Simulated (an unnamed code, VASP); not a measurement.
# Cross-check of YSi2Ni2 between VASP and the unnamed code, part 3 of 3

Aim: how closely do two programs agree when they are given the same cell, functional and k mesh?  The cell comes out of the VASP series on this material, whose earlier steps may have relaxed, scaled or displaced it; both programs get it as it stands.

VASP 6.6.1 and the unnamed code.

So far. Step 4 (Comparison): The walks stopped with 0.00 GPa left in the unnamed code and -0.03 GPa in VASP; each walk ends within a tolerance, so the volume difference is uncertain by about these residues over the bulk modulus, most in soft cells.

## Step 5: unnamed code: relaxation of cell and atoms, PBE

Level of this step: the unnamed code beside VASP: Kohn-Sham DFT, plane waves, PBE (unnamed code).

The relaxed volume is the usual yardstick between codes: its relative difference is about their pressure difference at one cell divided by the bulk modulus. The cell compared in this pair holds 75.26 Å³, against 70.97 Å³ for the pair before.

The cell comes out of the VASP series on this material, whose earlier steps may have relaxed, scaled or displaced it; both programs get it as it stands.

input.yaml

```yaml
crystal:
  lattice:
    - [-1.9855803861, 1.9855803861, 4.772203513]
    - [1.9855803861, -1.9855803861, 4.772203513]
    - [1.9855803861, 1.9855803861, -4.772203513]
  atoms:
    - { symbol: "Y", position: [0.0, 0.0, 0.0] }
    - { symbol: Ni, position: [0.25, 0.75, 0.5], spin: 1.0 }
    - { symbol: Ni, position: [0.75, 0.25, 0.5], spin: 1.0 }
    - { symbol: Si, position: [0.626891282, 0.626891282, 0.0] }
    - { symbol: Si, position: [0.373108718, 0.373108718, 0.0] }
hamiltonian:
  xc: pbe
  pseudopotentials: { kind: paw }
magnetization:
  spin_polarized: true
kpoints:
  mp_grid: { grid: [10, 10, 10] }
scf:
  occupations: { method: methfessel_paxton, width: 0.15 }
relax:
  f_tol: 0.01
  max_steps: 60
  cell: { stress_tol: 0.05 }
output:
  forces: true
  stress: true
```

On the command line:

```bash
$ dft run input.yaml --threads 4 --pin off --max-ram 9216MiB --backend cpu --events-out ev --progress --plain --runs-dir out
```

Numbers of over 12 decimals in the logs are rounded to 6 here.

What it wrote:

```text
[...]
Crystal: 5 atoms, lattice volume = 75.258 Å³
Basis set: ecut = 420 eV, 1491 PW (Γ), exchange–correlation on 80×80×80 points (8 copies of the dense FFT grid, shifted against one another)
Bands: 35, of which v1, the nominal top of the filled ones, is band 28 counted from 1 (27 counted from 0)
Symmetry: 16 space group operations
[...]
cell:  # Å, volume = 75.2351 Å³
    - [-1.984768, 1.984768, 4.774645]
    - [1.984768, -1.984768, 4.774645]
    - [1.984768, 1.984768, -4.774645]
  atoms:
    - { symbol: Y, position: [0, 0, 0] }
    - { symbol: Ni, position: [0.25, 0.750000, 0.5] }
    - { symbol: Ni, position: [0.750000, 0.25, 0.5] }
    - { symbol: Si, position: [0.627047, 0.627047, 0] }
    - { symbol: Si, position: [0.372953, 0.372953, 0] }
[key lines of the parts left out:]
SCF converged after 5 iterations
Magnetization: 0.0000 μB (27.5000 up, 27.5000 down)
Free energy (F): -16804.047807 eV
Fermi energy:    13.249586 eV
P = ⅓ Tr σ = 0.0084 GPa (0.084 kbar)
```

Wall time 54 s (4 threads of Arm Neoverse V2, shared host); peak memory 0.73 GiB; 2.8 min of CPU time.

## Step 6: VASP: relaxation of cell and atoms, PBE

The same cell, functional, mesh and smearing now go to VASP, with its own data sets and cutoff.

INCAR

```
SYSTEM = YSi2Ni2
PREC = Accurate
ENCUT = 450
EDIFF = 1E-06
NELM = 100
ISMEAR = 1
SIGMA = 0.15
LREAL = .FALSE.
ALGO = Normal
GGA = PE
NBANDS = 30
ISPIN = 2
MAGMOM = 0 1 1 0 0
LASPH = .TRUE.
LMAXMIX = 4
LORBIT = 11
LWAVE = .FALSE.
LCHARG = .FALSE.
KPAR = 8
IBRION = 2
NSW = 50
ISIF = 3
EDIFFG = -0.006
```

POSCAR

```
YSi2Ni2
1.0
   -1.9855803861      1.9855803861      4.7722035130
    1.9855803861     -1.9855803861      4.7722035130
    1.9855803861      1.9855803861     -4.7722035130
Y Ni Si
1 2 2
Direct
    0.0000000000      0.0000000000      0.0000000000
    0.2500000000      0.7500000000      0.5000000000
    0.7500000000      0.2500000000      0.5000000000
    0.6268912820      0.6268912820      0.0000000000
    0.3731087180      0.3731087180      0.0000000000
```

KPOINTS

```
Automatic mesh
0
Gamma
10 10 10
0 0 0
```

The projector-augmented-wave data sets are Y_sv, Ni and Si (PBE family, release 64).

On the command line:

```bash
$ mpirun -np 8 vasp_std
```

What it wrote:

```text
[banner, memory and clock lines left out]
running    8 mpi-ranks, on    1 nodes
[...]
[... a notice as in an earlier step ...]

 LDA part: xc-table for (Slater+PW92), standard interpolation
 POSCAR, INCAR and KPOINTS ok, starting setup
[...]
entering main loop
       N       E                     dE             d eps       ncg     rms          rms(c)
DAV:   1     0.225096187418E+03    0.22510E+03   -0.15774E+04 12240   0.127E+03
DAV:   2    -0.205691168823E+02   -0.24567E+03   -0.23443E+03 12540   0.308E+02
DAV:   3    -0.360470737268E+02   -0.15478E+02   -0.14996E+02 14894   0.828E+01
DAV:   4    -0.367223022285E+02   -0.67523E+00   -0.67061E+00 18288   0.146E+01
[...]
DAV:  16    -0.325405461344E+02    0.27362E-06   -0.18499E-05 16436   0.256E-02    0.226E-02
DAV:  17    -0.325405443277E+02    0.18067E-05   -0.31454E-06 11140   0.246E-02    0.637E-03
DAV:  18    -0.325405443665E+02   -0.38734E-07   -0.66975E-07  8738   0.574E-03
   1 F= -.32540544E+02 E0= -.32540169E+02  d E =-.325405E+02  mag=     0.0000
[... from here on, the cycles between the ionic steps are left out ...]
   7 F= -.32540560E+02 E0= -.32540184E+02  d E =-.151863E-04  mag=    -0.0000
   8 F= -.32540560E+02 E0= -.32540185E+02  d E =-.157225E-04  mag=    -0.0000
   9 F= -.32540524E+02 E0= -.32540157E+02  d E =0.358366E-04  mag=    -0.0000
  10 F= -.32540459E+02 E0= -.32540099E+02  d E =0.101070E-03  mag=    -0.0000
  11 F= -.32540500E+02 E0= -.32540135E+02  d E =0.603748E-04  mag=     0.0000
  12 F= -.32540520E+02 E0= -.32540153E+02  d E =0.396589E-04  mag=     0.0000
  13 F= -.32540522E+02 E0= -.32540155E+02  d E =0.378432E-04  mag=    -0.0000
  14 F= -.32540552E+02 E0= -.32540183E+02  d E =-.301521E-04  mag=     0.0000
  15 F= -.32540564E+02 E0= -.32540191E+02  d E =-.422197E-04  mag=    -0.0000
  16 F= -.32540573E+02 E0= -.32540201E+02  d E =-.508779E-04  mag=    -0.0000
  17 F= -.32540572E+02 E0= -.32540202E+02  d E =-.501980E-04  mag=    -0.0000
  18 F= -.32540565E+02 E0= -.32540195E+02  d E =-.426720E-04  mag=    -0.0000
[...]
reached required accuracy - stopping structural energy minimisation
```

Parts of OUTCAR (step 6):

```text
  Total        0.0036923      0.0036923     -0.0143050      0.0000000      0.0000000      0.0000000
  in kB        0.0786201      0.0786201     -0.3045958      0.0000000      0.0000000      0.0000000
  external PRESSURE =      -0.0491185 kB  Pullay stress =       0.0000000 kB

 POSITION                                       TOTAL-FORCE (eV/Angst)
 -----------------------------------------------------------------------------------
      0.00000      0.00000     -0.00000         0.000000      0.000000      0.000000
      1.98568      0.00000      2.38544         0.000000      0.000000      0.000000
      0.00000      1.98568      2.38544         0.000000      0.000000      0.000000
      0.00000      0.00000      5.98216         0.000000      0.000000      0.003759
      0.00000      0.00000      3.55958        -0.000000     -0.000000     -0.003759
 -----------------------------------------------------------------------------------
    total drift:                                0.000000     -0.000000     -0.000000

  FREE ENERGIE OF THE ION-ELECTRON SYSTEM (eV)
  ---------------------------------------------------
  free  energy   TOTEN  =       -32.5405649178 eV

  energy  without entropy=      -32.5394564348  energy(sigma->0) =      -32.54019542

 magnetization (x)
# of ion       s       p       d       f       tot
--------------------------------------------------
    1       -0.000  -0.000   0.000   0.000  -0.000
    2        0.000   0.000   0.000   0.000   0.000
    3        0.000   0.000   0.000   0.000   0.000
    4       -0.000  -0.000   0.000   0.000  -0.000
    5       -0.000  -0.000   0.000   0.000  -0.000
--------------------------------------------------
tot         -0.000   0.000   0.000   0.000   0.000

[... 2 parts as in an earlier step ...]

[... 2 further parts left out ...]
[key lines of the parts left out:]
E-fermi :   7.7409
```

## Step 7: Comparison

Compared:

| quantity | unnamed code | VASP | difference |
| --- | --- | --- | --- |
| volume (Å³) | 75.24 | 75.24 | -0.01 % |
| edge a after relaxation, in the typed setting (Å) | 5.539 | 5.536 | +0.05 % |

The walks stopped with 0.01 GPa left in the unnamed code and 0.00 GPa in VASP; each walk ends within a tolerance, so the volume difference is uncertain by about these residues over the bulk modulus, most in soft cells.

## Step 8: Outcome

```json
{
 "difference in volume (relaxation of cell and atoms, LDA)": "-0.099 %",
 "difference in edge a after relaxation, in the typed setting (relaxation of cell and atoms, PBE)": "0.047 %"
}
```

**Reading.** The difference in volume is -0.099 % (relaxation of cell and atoms, LDA), within the 1.2 % picked in this series as the mark of a large difference, as far as the stopping tolerances let one tell. How closely two codes agree says nothing of how well the functional describes the real material.

[Lines on the potential files, build, host, timing and source positions are cut from VASP's logs without a mark.]

[Logs are printed without paths, hosts, clocks, repeated set-up lines and the standing remarks that a program may print on its own settings, such as how far it seeks lower states.]

[Hosts, paths, dates, database ids (printed as entryN), source tags and the programs' standing remarks are cut or masked in the printed files.]
